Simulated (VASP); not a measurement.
## CoSn: U from linear response

What U does CoSn call for? The start is a computed cell from the Materials Project.

Program: VASP 6.6.1. Level of theory: PBE, spin-polarised from a ferromagnetic start; plane waves and PAW (Co, Co, Sn), in the first sound run; inputs show where later runs differ. Results are calculated unless marked as measured.

This is a report of a sequence of runs, with most program output left out.

## 1. Set-up

It takes space group P6/mmm (No. 191, hexagonal). The conventional cell has a = 5.246 Å, b = 5.246 Å, c = 4.188 Å, α = 90.00°, β = 90.00°, γ = 120.00°. Nearest to Co lie 6 Sn at 2.58 to 2.62 Å and 4 Co at 2.62 Å. Nearest to Sn lie 6 Co at 2.62 Å. Sn has 6 Co at 2.58 Å nearest. Farther neighbours are not listed.

Structure file:

```cif
data_structure
_symmetry_space_group_name_H-M 'P 1'
_symmetry_Int_Tables_number 1
_cell_length_a 5.2460
_cell_length_b 5.2460
_cell_length_c 8.3752
_cell_angle_alpha 90.000
_cell_angle_beta 90.000
_cell_angle_gamma 120.000
_cell_volume 199.61
loop_
_atom_site_label
_atom_site_type_symbol
_atom_site_fract_x
_atom_site_fract_y
_atom_site_fract_z
_atom_site_occupancy
Co1 Co 0.50000 0.00000 0.00000 1
Co2 Co 0.50000 0.00000 0.50000 1
Co3 Co 0.50000 0.50000 0.00000 1
Co4 Co 0.50000 0.50000 0.50000 1
Co5 Co 0.00000 0.50000 0.00000 1
Co6 Co 0.00000 0.50000 0.50000 1
Sn7 Sn 0.00000 0.00000 0.00000 1
Sn8 Sn 0.00000 0.00000 0.50000 1
Sn9 Sn 0.33333 0.66667 0.25000 1
Sn10 Sn 0.33333 0.66667 0.75000 1
Sn11 Sn 0.66667 0.33333 0.25000 1
Sn12 Sn 0.66667 0.33333 0.75000 1
```

## 2. Ground state

The shifted atom is typed as a species of its own, and density and orbitals are saved as the common start.

INCAR

```
SYSTEM = CoSn
PREC = Accurate
ENCUT = 350
EDIFF = 1E-06
NELM = 150
ISMEAR = 0
SIGMA = 0.1
LREAL = .FALSE.
ALGO = Normal
GGA = PE
NBANDS = 60
ISPIN = 2
MAGMOM = 2 2 2 2 2 2 0 0 0 0 0 0
LASPH = .TRUE.
LMAXMIX = 4
LORBIT = 11
LWAVE = .TRUE.
LCHARG = .TRUE.
KPAR = 4
AMIX = 0.2
BMIX = 1E-04
AMIX_MAG = 0.8
BMIX_MAG = 1E-04
```

POSCAR

```
CoSn
1.0
    5.2460399276      0.0000000000      0.0000000000
   -2.6230199638      4.5432038466      0.0000000000
    0.0000000000      0.0000000000      8.3751806000
Co Co Sn
1 5 6
Direct
    0.5000000000      0.0000000000      0.0000000000
    0.5000000000      0.0000000000      0.5000000000
    0.5000000000      0.5000000000      0.0000000000
    0.5000000000      0.5000000000      0.5000000000
    0.0000000000      0.5000000000      0.0000000000
    0.0000000000      0.5000000000      0.5000000000
    0.0000000000      0.0000000000      0.0000000000
    0.0000000000      0.0000000000      0.5000000000
    0.3333333333      0.6666666667      0.2500000000
    0.3333333333      0.6666666667      0.7500000000
    0.6666666667      0.3333333333      0.2500000000
    0.6666666667      0.3333333333      0.7500000000
```

KPOINTS

```
Automatic mesh
0
Gamma
4 4 2
0 0 0
```

The projector-augmented-wave data sets are Co, Co and Sn (PBE family, release 64).

Run with:

```bash
> mpirun -np 4 vasp_std
```

Wall time 43 s (4 MPI ranks of Intel Xeon 6975P-C (Granite Rapids), shared host); peak memory 1.4 GiB.

The k-mesh is coarse for a metal. The data set Sn keeps the semicore shell frozen, which is cheaper and a little less accurate.

Numbers from this step:

- electronic cycles: 21
- electrons: 78
- free energy (TOTEN): -66.4768 eV
- energy at zero smearing: -66.4646 eV
- Fermi energy: 8.123 eV
- metallic: yes

The spin moment in the PAW sphere vanishes on all atoms.

## 3. Shifted potential, frozen density, alpha -0.2

This step: PBE, with a shift of one shell's potential, spin-polarised from a ferromagnetic start; plane waves and PAW (Co, Co, Sn) (VASP 6.6.1).

With the density held, the shell's charge shows the bare response.

Edit INCAR of step 2 so:

```diff
@@ -16,4 +16,4 @@
 LORBIT = 11
-LWAVE = .TRUE.
-LCHARG = .TRUE.
+LWAVE = .FALSE.
+LCHARG = .FALSE.
 KPAR = 4
@@ -23 +23,7 @@
 BMIX_MAG = 1E-04
+LDAU = .TRUE.
+LDAUTYPE = 3
+LDAUL = 2 -1 -1
+LDAUU = -0.2 0 0
+LDAUJ = -0.2 0 0
+ICHARG = 11
```

POSCAR is that of step 2.

KPOINTS is that of step 2.

The run starts from files that an earlier step left in the folder.

Run with:

```bash
> mpirun -np 4 vasp_std
```

Wall time 11 s (4 MPI ranks); peak memory 1.3 GiB.

Numbers from this step:

```yaml
electronic_cycles: 4
free_energy_toten: -64.9985 eV
energy_at_zero_smearing: -64.9855 eV
fermi_energy: 8.146 eV
```

Energy at zero smearing: -64.98548 eV.

## 4. Shifted potential, relaxed density, alpha -0.2

With self-consistency the other electrons screen the shift.

Edit INCAR of step 3 so:

```diff
@@ -28,2 +28 @@
 LDAUJ = -0.2 0 0
-ICHARG = 11
```

POSCAR is that of step 3.

KPOINTS is that of step 3.

Run with:

```bash
> mpirun -np 4 vasp_std
```

Run time: 25 s. Hardware: 4 MPI ranks; peak memory 1.4 GiB.

Numbers from this step:

```yaml
electronic_cycles: 10
free_energy_toten: -64.9793 eV
energy_at_zero_smearing: -64.9671 eV
fermi_energy: 8.130 eV
```

Energy at zero smearing: -64.96706 eV.

The run ends at a pressure of 3.54 GPa, with forces up to 0.027 eV/Å.

## 5. Shifted potential, frozen density, alpha -0.1

Edit INCAR of step 4 so:

```diff
@@ -26,3 +26,4 @@
 LDAUL = 2 -1 -1
-LDAUU = -0.2 0 0
-LDAUJ = -0.2 0 0
+LDAUU = -0.1 0 0
+LDAUJ = -0.1 0 0
+ICHARG = 11
```

POSCAR is that of step 4.

KPOINTS is that of step 4.

The run starts from files that an earlier step left in the folder.

Run with:

```bash
> mpirun -np 4 vasp_std
```

The job ended after 9.8 s (4 MPI ranks; peak memory 1.3 GiB; 37 s of CPU time).

This step gave:

```
electronic cycles       : 3
free energy (TOTEN)     : -65.7319 eV
energy at zero smearing : -65.7194 eV
Fermi energy            : 8.134 eV
```

Energy at zero smearing: -65.71941 eV.

## 6. Shifted potential, relaxed density, alpha -0.1

Edit INCAR of step 5 so:

```diff
@@ -28,2 +28 @@
 LDAUJ = -0.1 0 0
-ICHARG = 11
```

POSCAR is that of step 5.

KPOINTS is that of step 5.

Run with:

```bash
> mpirun -np 4 vasp_std
```

Run time: 23 s. Hardware: 4 MPI ranks; peak memory 1.4 GiB; 89 s of CPU time.

This step gave:

```
electronic cycles       : 9
free energy (TOTEN)     : -65.7273 eV
energy at zero smearing : -65.7150 eV
Fermi energy            : 8.126 eV
```

Energy at zero smearing: -65.71504 eV.

The run ends at a pressure of 3.49 GPa, with forces up to 0.013 eV/Å.

## 7. Shifted potential, frozen density, alpha 0.1

Edit INCAR of step 6 so:

```diff
@@ -26,3 +26,4 @@
 LDAUL = 2 -1 -1
-LDAUU = -0.1 0 0
-LDAUJ = -0.1 0 0
+LDAUU = 0.1 0 0
+LDAUJ = 0.1 0 0
+ICHARG = 11
```

POSCAR is that of step 6.

KPOINTS is that of step 6.

The run starts from files that an earlier step left in the folder.

Run with:

```bash
> mpirun -np 4 vasp_std
```

Run time: 9.8 s. Hardware: 4 MPI ranks; peak memory 1.3 GiB; 37 s of CPU time.

Energy at zero smearing: -67.22046 eV.

## 8. Shifted potential, relaxed density, alpha 0.1

Edit INCAR of step 7 so:

```diff
@@ -28,2 +28 @@
 LDAUJ = 0.1 0 0
-ICHARG = 11
```

POSCAR is that of step 7.

KPOINTS is that of step 7.

Run with:

```bash
> mpirun -np 4 vasp_std
```

Elapsed: 22 s, on 4 MPI ranks; peak memory 1.4 GiB; 86 s of CPU time.

Energy at zero smearing: -67.21588 eV.

The run ends at a pressure of 3.39 GPa, with forces up to 0.013 eV/Å.

## 9. Shifted potential, frozen density, alpha 0.2

Edit INCAR of step 8 so:

```diff
@@ -26,3 +26,4 @@
 LDAUL = 2 -1 -1
-LDAUU = 0.1 0 0
-LDAUJ = 0.1 0 0
+LDAUU = 0.2 0 0
+LDAUJ = 0.2 0 0
+ICHARG = 11
```

POSCAR is that of step 8.

KPOINTS is that of step 8.

The run starts from files that an earlier step left in the folder.

Run with:

```bash
> mpirun -np 4 vasp_std
```

Elapsed: 11 s, on 4 MPI ranks; peak memory 1.3 GiB; 41 s of CPU time.

Energy at zero smearing: -67.98617 eV.

## 10. Shifted potential, relaxed density, alpha 0.2

Edit INCAR of step 9 so:

```diff
@@ -28,2 +28 @@
 LDAUJ = 0.2 0 0
-ICHARG = 11
```

POSCAR is that of step 9.

KPOINTS is that of step 9.

Run with:

```bash
> mpirun -np 4 vasp_std
```

The job ended after 25 s (4 MPI ranks; peak memory 1.4 GiB; 97 s of CPU time).

Energy at zero smearing: -67.96876 eV.

The run ends at a pressure of 3.27 GPa, with forces up to 0.027 eV/Å.

## 11. Summary

This step: linear-response U, PBE; plane waves and PAW (VASP 6.6.1).

Derived from the runs above.

Numbers from this step:

```yaml
bare_response: 1.074 e/eV
screened_response: 0.1620 e/eV
u_from_linear_response: 5.242 eV
```

The electrons in the shell of the shifted atom by potential shift:

```
potential shift (eV)  frozen density (e)  relaxed density (e)
              -0.200                7.24                 7.44
              -0.100                7.36                 7.46
               0.000                7.47                 7.47
               0.100                7.58                 7.49
               0.200                7.67                 7.51
```

## 12. Results

```
U from linear response : 5.24 eV
bare response          : 1.07 e/eV
screened response      : 0.162 e/eV
```

**Reading.** Linear response gives U = 5.2 eV for the d shell of Co. U = 1/χ − 1/χ₀, with χ the screened and χ₀ the bare slope of the shell's charge; in this program a positive shift raises the charge. The charges are printed to three decimals, which adds noise to both slopes. The value belongs to this projector sphere, magnetic state and cell; a small cell changes it, since the images are shifted too. The bare response exceeds the screened one, as it must for a positive U.

[Lines on the potential files, build, host, timing and source positions are cut from VASP's logs without a mark.]

[Logs are printed without paths, hosts, clocks, repeated set-up lines and the standing remarks that a program may print on its own settings, such as how far it seeks lower states.]

[Hosts, paths, dates, database ids (printed as entryN), source tags and the programs' standing remarks are cut or masked in the printed files.]

[Runs that stopped without an error message from VASP are left out.]

[In band tables of VASP the shares of atoms and orbitals are scaled to a sum of 1 inside the atoms' spheres.]
